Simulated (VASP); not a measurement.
LiPb, 2 atoms in the cell. It takes space group Pm-3m (No. 221, cubic). The conventional cell has a = 3.614 Å, b = 3.614 Å, c = 3.614 Å, α = 90.00°, β = 90.00°, γ = 90.00°. Around Pb (site symmetry m-3m) lie 8 Li at 3.13 Å. Around Li (site symmetry m-3m) lie 8 Pb at 3.13 Å.  The cell isn't the ideal one: volume scaled by 1.08.

- Program: VASP 6.6.1
- Task: electron localisation function
- Functional: SCAN
- Dispersion: D3
- Potentials or basis: VASP PAW PBE potentials, release 64 (Pb_d_GW, Li_GW)
- Cutoff: 550 eV
- k mesh: 8 × 8 × 8
- Occupations: methfessel-paxton, width 0.1 eV
- Spin: no spin polarisation
- Monkhorst-Pack mesh: yes
- Further INCAR settings: ALGO = Normal; EDIFF = 1e-06

Potentials or basis: VASP PAW PBE potentials, release 64 (Pb_d_GW, Li_GW).

Launch:

```bash
$ cat potpaw_PBE.64/Pb_d_GW/POTCAR potpaw_PBE.64/Li_GW/POTCAR > POTCAR
$ mpirun -np 1 vasp_std > vasp.out
```

Hardware: 1 thread of Intel(R) Xeon(R) 6975P-C (Granite Rapids) (shared host).

Task: How long does it take, and how much memory?

Result: It took 51 s on 1 thread of Intel(R) Xeon(R) 6975P-C (Granite Rapids), with other jobs on the host, peak memory 0.2 GiB. Counts: scf iterations 31, k points 20.
